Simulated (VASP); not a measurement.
Wanted: the native input for a VASP 6.6.1 run.

| Item | Value |
| --- | --- |
| Task | single point |
| Functional | PBEsol |
| Potentials or basis | VASP PAW PBE potentials, release 64 (In_d, Bi_d) |
| Cutoff | 520 eV |
| k mesh | 4 × 4 × 6 |
| Occupations | methfessel-paxton, width 0.05 eV |
| Spin | no spin polarisation |
| Dipole correction | no |
| Further INCAR settings | ALGO = Normal; EDIFF = 1e-06; NBANDS = 28 |

The structure of In2Bi lies in POSCAR:

```
In2Bi
1.0
    5.4730177793      0.0000000000      0.0000000000
   -2.7365038980      4.7397739419      0.0000000000
    0.0000000000      0.0000000000      3.3483207909
In Bi
2 1
Direct
    0.0012900000      0.0043900000      0.5025000000
    0.3437200000      0.6705100000      0.0027100000
    0.6645000000      0.3391300000      0.5076300000
```

The input as run:

INCAR

```
PREC     = Accurate       # precision mode
ENCUT    = 520            # plane-wave cutoff, eV
EDIFF    = 1E-6           # SCF threshold, eV
ISMEAR   = 1              # smearing method
SIGMA    = 0.05           # smearing width, eV
LREAL    = False          # projectors in reciprocal space
LASPH    = True           # aspherical terms in the spheres
NELM     = 80             # most SCF steps
ALGO     = Normal         # electronic algorithm
ISIF     = 2              # what is computed and relaxed
LWAVE    = False          # write WAVECAR
LCHARG   = False          # write CHGCAR
GGA      = PS             # functional
NBANDS   = 28             # bands
```

KPOINTS

```
Automatic mesh
0
Gamma
  4 4 6
```

Potentials or basis: VASP PAW PBE potentials, release 64 (In_d, Bi_d).

Run with:

```bash
$ cat potpaw_PBE.64/In_d/POTCAR potpaw_PBE.64/Bi_d/POTCAR > POTCAR
$ mpirun -np 1 vasp_std > vasp.out
```

Results of the run:

```
Pressure      : -1.2 GPa
Largest force : 0.128 eV/Å
```

Caveat: the PAW data sets were made with another functional, which shifts forces and pressure a little.

It took 110 s on 1 thread of Oxide Virtual Turin-like Processor (shared host), peak memory 0.25 GiB.
